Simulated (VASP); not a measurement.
# SnPO4F (Pnma) in VASP: electric field gradients with r2SCAN

Aim: the electric field gradients of SnPO4F with r2SCAN.

Program: VASP 6.6.1. These are calculated values, not measurements. Logs are shortened: lines on timing, memory, paths and dates and some standing lists are left out, and cuts for length are marked.

### 1 The cell of the first run

Symmetry: Pnma, No. 62, orthorhombic system. Conventional cell: a = 7.735 Å, b = 6.400 Å, c = 7.290 Å, α = 90.00°, β = 90.00°, γ = 90.00°. Sn (site symmetry m) has 4 O at 1.99 to 2.01 Å and 2 F at 2.06 Å within 2.6 Å. Within 2.0 Å of P (site symmetry m) lie 4 O at 1.53 Å. O (site symmetry m) has 1 P at 1.53 Å and 1 Sn at 2.01 Å within 2.1 Å. Within 2.0 Å of O (site symmetry 1) lie 1 P at 1.53 Å and 1 Sn at 1.99 Å. Within 2.0 Å of O (site symmetry m) lie 1 P at 1.53 Å and 1 Sn at 1.99 Å. Within 2.7 Å of F (site symmetry m) lie 2 Sn at 2.06 Å.

### 2 Electric field gradients, r2SCAN

The input, POSCAR:

```
SnPO4F
1.0
    7.7349002500      0.0000000000      0.0000000000
    0.0000000000      6.4003288300      0.0000000000
    0.0000000000      0.0000000000      7.2896930400
Sn P O F
4 4 16 4
Direct
    0.8722579600      0.7500000000      0.2459309600
    0.3722579600      0.7500000000      0.2540690400
    0.1277420400      0.2500000000      0.7540690400
    0.6277420400      0.2500000000      0.7459309600
    0.1281254200      0.7500000000      0.8735234300
    0.6281254200      0.7500000000      0.6264765700
    0.8718745800      0.2500000000      0.1264765700
    0.3718745800      0.2500000000      0.3735234300
    0.9612206200      0.7500000000      0.9872162500
    0.4612206200      0.7500000000      0.5127837500
    0.0387793800      0.2500000000      0.0127837500
    0.5387793800      0.2500000000      0.4872162500
    0.1309470300      0.9391164200      0.7460552600
    0.6309470300      0.5608835800      0.7539447400
    0.8690529700      0.4391164200      0.2539447400
    0.3690529700      0.0608835800      0.2460552600
    0.8690529700      0.0608835800      0.2539447400
    0.3690529700      0.4391164200      0.2460552600
    0.1309470300      0.5608835800      0.7460552600
    0.6309470300      0.9391164200      0.7539447400
    0.2884380100      0.7500000000      0.9953664900
    0.7884380100      0.7500000000      0.5046335100
    0.7115619900      0.2500000000      0.0046335100
    0.2115619900      0.2500000000      0.4953664900
    0.1204972700      0.7500000000      0.3468695400
    0.6204972700      0.7500000000      0.1531304600
    0.8795027300      0.2500000000      0.6531304600
    0.3795027300      0.2500000000      0.8468695400
```

The input, INCAR.step1:

```
SYSTEM = SnPO4F
PREC     = Accurate       ! precision mode
ENCUT    = 910            ! plane-wave cutoff, eV
ISMEAR   = -1             ! smearing method
SIGMA    = 0.02           ! smearing width, eV
LREAL    = Auto         
LASPH    = .True.         ! aspherical terms in the spheres
NELM     = 120            ! most SCF steps
NBANDS   = 120            ! bands
GGA      = PE             ! functional
ALGO     = Normal         ! electronic algorithm
EDIFF    = 1E-5           ! SCF threshold, eV
LWAVE    = .True.         ! write WAVECAR
LCHARG   = .False.        ! write CHGCAR
GGA_COMPAT= .False.
```

The input, INCAR.step2:

```
SYSTEM = SnPO4F
PREC     = Accurate       ! precision mode
ENCUT    = 910            ! plane-wave cutoff, eV
EDIFF    = 1E-7           ! SCF threshold, eV
ISMEAR   = -1             ! smearing method
SIGMA    = 0.02           ! smearing width, eV
LREAL    = Auto         
LASPH    = .True.         ! aspherical terms in the spheres
NELM     = 120            ! most SCF steps
ALGO     = Normal         ! electronic algorithm
ISIF     = 2              ! what is computed and relaxed
LWAVE    = .False.        ! write WAVECAR
LCHARG   = .False.        ! write CHGCAR
METAGGA  = R2SCAN         ! meta-GGA
LMIXTAU  = .True.       
LEFG     = .True.       
NBANDS   = 120            ! bands
ISTART   = 1            
GGA_COMPAT= .False.
```

The input, KPOINTS:

```
regular mesh
0
Gamma
  3 3 3
  0 0 0
```

Potentials or basis: VASP PAW PBE potentials, release 64 (Sn_d, P, O_h, F_h).

Started as:

```bash
$ cat potpaw_PBE.64/Sn_d/POTCAR potpaw_PBE.64/P/POTCAR potpaw_PBE.64/O_h/POTCAR potpaw_PBE.64/F_h/POTCAR > POTCAR
$ cp INCAR.step1 INCAR
$ mpirun -np 1 vasp_std > vasp.out
$ cp INCAR.step2 INCAR
$ mpirun -np 1 vasp_std > vasp.out
```

OUTCAR:

```text
SYSTEM = SnPO4F
   PREC = Accurate
   ENCUT = 910
   EDIFF = 1E-7
   ISMEAR = -1
   LREAL = Auto
   LASPH = .True.
   NELM = 120
   ISIF = 2
   METAGGA = R2SCAN
   ISTART = 1

 ion  position               nearest neighbor table
   1  0.872  0.750  0.246-  15 1.99  17 1.99  22 1.99   9 2.01  25 2.06  26 2.06   7 3.32   7 3.32
                             6 3.36
   2  0.372  0.750  0.254-  16 1.99  18 1.99  21 1.99  10 2.01  26 2.06  25 2.06   8 3.32   8 3.32
                             5 3.36
   3  0.128  0.250  0.754-  13 1.99  19 1.99  24 1.99  11 2.01  27 2.06  28 2.06   5 3.32   5 3.32
                             8 3.36
   4  0.628  0.250  0.746-  14 1.99  20 1.99  23 1.99  12 2.01  28 2.06  27 2.06   6 3.32   6 3.32
                             7 3.36
   5  0.128  0.750  0.874-  21 1.53  19 1.53  13 1.53   9 1.53   3 3.32   3 3.32   2 3.36
   6  0.628  0.750  0.626-  22 1.53  20 1.53  14 1.53  10 1.53   4 3.32   4 3.32   1 3.36
   7  0.872  0.250  0.126-  23 1.53  17 1.53  15 1.53  11 1.53   1 3.32   1 3.32   4 3.36
   8  0.372  0.250  0.374-  24 1.53  18 1.53  16 1.53  12 1.53   2 3.32   2 3.32   3 3.36
   9  0.961  0.750  0.987-   5 1.53   1 2.01
  10  0.461  0.750  0.513-   6 1.53   2 2.01
  11  0.039  0.250  0.013-   7 1.53   3 2.01
  12  0.539  0.250  0.487-   8 1.53   4 2.01
  13  0.131  0.939  0.746-   5 1.53   3 1.99
  14  0.631  0.561  0.754-   6 1.53   4 1.99
[... 12 lines left out ...]
  27  0.880  0.250  0.653-   3 2.06   4 2.06
  28  0.380  0.250  0.847-   4 2.06   3 2.06

  LATTYP: Found a simple orthorhombic cell.
 ALAT       =     6.4003288300
 B/A-ratio  =     1.1389560183
 C/A-ratio  =     1.2085160709

  Lattice vectors:

 A1 = (   0.0000000000,   6.4003288300,   0.0000000000)
 A2 = (   0.0000000000,   0.0000000000,   7.2896930400)
 A3 = (   7.7349002500,   0.0000000000,   0.0000000000)

Analysis of symmetry for initial positions (statically):
=====================================================================
 Subroutine PRICEL returns:
 Original cell was already a primitive cell.

 Routine SETGRP: Setting up the symmetry group for a
 simple orthorhombic supercell.

 Subroutine GETGRP returns: Found  8 space group operations
 (whereof  2 operations were pure point group operations)
 out of a pool of  8 trial point group operations.

The static configuration has the point symmetry S_2 .
 The point group associated with its full space group is D_2h.

Analysis of symmetry for dynamics (positions and initial velocities):
=====================================================================
 Subroutine PRICEL returns:
 Original cell was already a primitive cell.

 Routine SETGRP: Setting up the symmetry group for a
 simple orthorhombic supercell.

 Subroutine GETGRP returns: Found  8 space group operations
 (whereof  2 operations were pure point group operations)
 out of a pool of  8 trial point group operations.

The dynamic configuration has the point symmetry S_2 .
 The point group associated with its full space group is D_2h.

 Subroutine INISYM returns: Found  8 space group operations
 (whereof  2 operations are pure point group operations),
 and found     1 'primitive' translations

----------------------------------------------------------------------------------------

                                     Primitive cell

  volume of cell :     360.8829

  direct lattice vectors                    reciprocal lattice vectors
     7.734900250  0.000000000  0.000000000     0.129284149  0.000000000  0.000000000
     0.000000000  6.400328830  0.000000000     0.000000000  0.156241972  0.000000000
     0.000000000  0.000000000  7.289693040     0.000000000  0.000000000  0.137179987

  length of vectors
     7.734900250  6.400328830  7.289693040     0.129284149  0.156241972  0.137179987

  position of ions in fractional coordinates (direct lattice)
     0.872257960  0.750000000  0.245930960
[... 116 lines left out ...]
   NSW    =      0    number of steps for IOM
   IBRION =     -1    ionic relax: 0-MD 1-quasi-New 2-CG
   NFREE  =      0    steps in history (QN), initial steepest desc. (CG)
   ISIF   =      2    stress and relaxation
   ISYM   =      2    0-nonsym 1-usesym 2-fastsym
   POTIM  = 0.5000    time-step for ionic-motion
   TEBEG  =    0.0;   TEEND  =   0.0 temperature during run
   PSTRESS=    0.0 pullay stress
   NELECT =     200.0000    total number of electrons
   NUPDOWN=      -1.0000    fix difference up-down
   EMIN   =  10.00;   EMAX   =-10.00  energy-range for DOS
   EFERMI =   0.00;   METHOD = LEGACY
   ISMEAR =    -1;   SIGMA  =   0.02  broadening in eV -4-tet -1-fermi 0-gaus
   EFERMI_NEDOS =   21; number of points for ismear=-14 and -15
   IALGO  =     38    algorithm
   IMIX   =      4    mixing-type and parameters
     AMIX     =   0.40;   BMIX     =  1.00
     AMIX_MAG =   1.60;   BMIX_MAG =  1.00
  volume/ion in A,a.u.               =      12.89        86.98
  Fermi-wavevector in a.u.,A,eV,Ry     =   1.344712  2.541138 24.602755  1.808251
  Thomas-Fermi vector in A             =   2.472684
   LORBIT       =      0    0 simple, 1 ext, 2 COOP (PROOUT), +10 PAW based schemes
   METAGGA = R2SCAN    functional components
   LHFCALC =     F    Hartree Fock is set to
   AEXX    =    0.0000 exact exchange contribution
   IVDW    =     0    specifies the selected vdW correction
   LEPSILON=     F    determine dielectric tensor
   LRPA    =     F    only Hartree local field effects (RPA)
 non-spin polarized calculation
  energy-cutoff  :      910.00
  volume of cell :      360.88
 maximum number of plane-waves:     22516
 NGX is ok and might be reduce to    80
   NGX = 39   NGY = 31   NGZ = 35

 number of electron     200.0000024 magnetization

 Free energy of the ion-electron system (eV)
  ---------------------------------------------------
  ext. energy  EPLUGINS =         0.00000000
  ---------------------------------------------------
  free energy    TOTEN  =      -308.23554663 eV

  energy without entropy =     -308.23554663  energy(sigma->0) =     -308.23554663

 E-fermi :   2.4750     XC(G=0): -10.3096

 val. band max:        1.9942396443   @ k =   0.0000   0.0000   0.3333
 cond. band min:       5.8097244211   @ k =   0.0000   0.0000   0.0000
 fundamental gap:      3.8154847768
 Fermi energy:         2.4749683395

 k-point     1 :       0.0000    0.0000    0.0000
  band No.  band energies     occupation
      1     -22.4553      2.00000
      2     -22.4532      2.00000
      3     -21.8843      2.00000
      4     -21.8828      2.00000
      5     -20.0783      2.00000
      6     -19.8157      2.00000
[... 909 lines left out ...]
    111      12.1189      0.00000
    112      12.2046      0.00000
 [bands above 112 left out]

------------------------ aborting loop because EDIFF is reached ----------------------------------------

  FORCE on cell =-STRESS in cart. coord.  units (eV):
  Direction    XX          YY          ZZ          XY          YZ          ZX
  --------------------------------------------------------------------------------------
  -------------------------------------------------------------------------------------
  Total       -1.0066849     -1.1144260     -1.1240278      0.0000000      0.0000000      0.0000000
  in kB       -4.4692834     -4.9476112     -4.9902397      0.0000000      0.0000000      0.0000000
  external PRESSURE =      -4.8023781 kB  Pullay stress =       0.0000000 kB

 VOLUME and BASIS-vectors are now :
 -----------------------------------------------------------------------------
  energy-cutoff  :      910.00
  volume of cell :      360.88
      direct lattice vectors                 reciprocal lattice vectors
     7.734900250  0.000000000  0.000000000     0.129284149  0.000000000  0.000000000
     0.000000000  6.400328830  0.000000000     0.000000000  0.156241972  0.000000000
     0.000000000  0.000000000  7.289693040     0.000000000  0.000000000  0.137179987

 POSITION                                       TOTAL-FORCE (eV/Angst)
 -----------------------------------------------------------------------------------
      6.74683      4.80025      1.79276        -0.000286      0.000000     -0.012423
      2.87938      4.80025      1.85209        -0.000286      0.000000      0.012423
      0.98807      1.60008      5.49693         0.000286      0.000000      0.012423
      4.85552      1.60008      5.43761         0.000286      0.000000     -0.012423
      0.99104      4.80025      6.36772        -0.027452      0.000000      0.058727
      4.85849      4.80025      4.56682        -0.027452      0.000000     -0.058727
[... 20 lines left out ...]
      6.80287      1.60008      4.76112        -0.005047      0.000000     -0.026552
      2.93542      1.60008      6.17342        -0.005047      0.000000      0.026552
 -----------------------------------------------------------------------------------
    total drift:                                0.000000      0.000000     -0.000000

  FREE ENERGIE OF THE ION-ELECTRON SYSTEM (eV)
  ---------------------------------------------------
  free  energy   TOTEN  =      -308.2355466348 eV

  energy  without entropy=     -308.2355466347  energy(sigma->0) =     -308.23554663

 Electric field gradients (V/A^2)
---------------------------------------------------------------------
 ion       V_xx      V_yy      V_zz      V_xy      V_xz      V_yz
---------------------------------------------------------------------
   1     119.870  -101.794   -18.076    -0.000   102.153     0.000
   2     119.870  -101.794   -18.076    -0.000  -102.153    -0.000
   3     119.870  -101.794   -18.076     0.000   102.153     0.000
   4     119.870  -101.794   -18.076    -0.000  -102.153    -0.000
   5       8.632    -8.212    -0.420    -0.000    -2.015    -0.000
   6       8.632    -8.212    -0.420     0.000     2.015    -0.000
[... 20 lines left out ...]
  27     140.684   -88.913   -51.772     0.000     6.240     0.000
  28     140.684   -88.913   -51.772     0.000    -6.240    -0.000
---------------------------------------------------------------------

 Electric field gradients after diagonalization (V/A^2)
 (convention: |V_zz| > |V_xx| > |V_yy|)
----------------------------------------------------------------------
 ion       V_xx      V_yy      V_zz     asymmetry (V_yy - V_xx)/ V_zz
----------------------------------------------------------------------
   1    -101.794   -72.361   174.155       0.169
   2    -101.794   -72.361   174.155       0.169
   3    -101.794   -72.361   174.155       0.169
   4    -101.794   -72.361   174.155       0.169
   5      -8.212    -0.848     9.060       0.813
   6      -8.212    -0.848     9.060       0.813
[... 20 lines left out ...]
  27     -88.913   -51.974   140.886       0.262
  28     -88.913   -51.974   140.886       0.262
----------------------------------------------------------------------

           NMR quadrupolar parameters

 Cq : quadrupolar parameter    Cq=e*Q*V_zz/h
 eta: asymmetry parameters     (V_yy - V_xx)/ V_zz
 Q  : nuclear electric quadrupole moment in mb (millibarn)
----------------------------------------------------------------------
 ion       Cq(MHz)       eta       Q (mb)
----------------------------------------------------------------------
   1       0.421       0.169       1.000
   2       0.421       0.169       1.000
   3       0.421       0.169       1.000
   4       0.421       0.169       1.000
   5       0.022       0.813       1.000
   6       0.022       0.813       1.000
[... 20 lines left out ...]
  27       0.341       0.262       1.000
  28       0.341       0.262       1.000
----------------------------------------------------------------------
```

Wall time 36 min (1 thread of Intel Xeon 6975P-C (Granite Rapids), shared host); peak memory 1.2 GiB.

What came out:

| Quantity | Value |
| --- | --- |
| Free energy | -308.2355 eV |
| Pressure | -0.5 GPa |
| Largest force | 0.112 eV/Å |
| Band gap on the k mesh | 3.82 eV (least direct gap 3.82 eV) |
| Largest electric field gradient by atom | Sn +174.2; P +9.1; O +120.0, +120.2, +122.1 (each value once); F +140.9 V/Å² |

Forces on the atoms (eV/Å):
```
Sn   0.000  0.000 -0.012
Sn   0.000  0.000  0.012
Sn   0.000  0.000  0.012
Sn   0.000  0.000 -0.012
P   -0.027  0.000  0.059
P   -0.027  0.000 -0.059
P    0.027  0.000 -0.059
P    0.027  0.000  0.059
O    0.054  0.000 -0.093
O    0.054  0.000  0.093
O   -0.054  0.000  0.093
O   -0.054  0.000 -0.093
O   -0.009 -0.112  0.005
O   -0.009  0.112 -0.005
O    0.009 -0.112 -0.005
O    0.009  0.112  0.005
O    0.009  0.112 -0.005
O    0.009 -0.112  0.005
O   -0.009  0.112  0.005
O   -0.009 -0.112 -0.005
O   -0.033  0.000 -0.086
O   -0.033  0.000  0.086
O    0.033  0.000  0.086
O    0.033  0.000 -0.086
F    0.005  0.000  0.027
F    0.005  0.000 -0.027
F   -0.005  0.000 -0.027
F   -0.005  0.000  0.027
```

Levels at points of the mesh, in eV from the valence-band top:
```tsv
k point	band 98	band 99	band 100	band 101	band 102	band 103
(0.00, 0.00, 0.00)	-0.14	-0.11	-0.01	3.82	5.23	6.08
```

Electric field gradients, principal values (V/Å²):
```tsv
atom	least	middle	greatest (by size)
1 Sn	-72.361	-101.794	174.155
2 Sn	-72.361	-101.794	174.155
3 Sn	-72.361	-101.794	174.155
4 Sn	-72.361	-101.794	174.155
5 P	-0.848	-8.212	9.060
6 P	-0.848	-8.212	9.060
7 P	-0.848	-8.212	9.060
8 P	-0.848	-8.212	9.060
9 O	-44.423	-75.527	119.950
10 O	-44.423	-75.527	119.950
11 O	-44.423	-75.527	119.950
12 O	-44.423	-75.527	119.950
13 O	-44.401	-75.783	120.183
14 O	-44.401	-75.783	120.183
15 O	-44.401	-75.783	120.183
16 O	-44.401	-75.783	120.183
17 O	-44.401	-75.783	120.183
18 O	-44.401	-75.783	120.183
19 O	-44.401	-75.783	120.183
20 O	-44.401	-75.783	120.183
21 O	-44.407	-77.669	122.075
22 O	-44.407	-77.669	122.075
23 O	-44.407	-77.669	122.075
24 O	-44.407	-77.669	122.075
25 F	-51.974	-88.913	140.886
26 F	-51.974	-88.913	140.886
27 F	-51.974	-88.913	140.886
28 F	-51.974	-88.913	140.886
```

Caveat: the cutoff is under 1.25 times the usual one of these potentials, so pressure, stress and relaxed cells hold a basis-set (Pulay) error; without QUAD_EFG the Cq values of the log hold for a quadrupole moment of 1 mb, not for the nuclei; the PAW data sets were made with another functional, which shifts forces and pressure a little; spin-orbit coupling is left out, which moves the levels of the heavy elements.
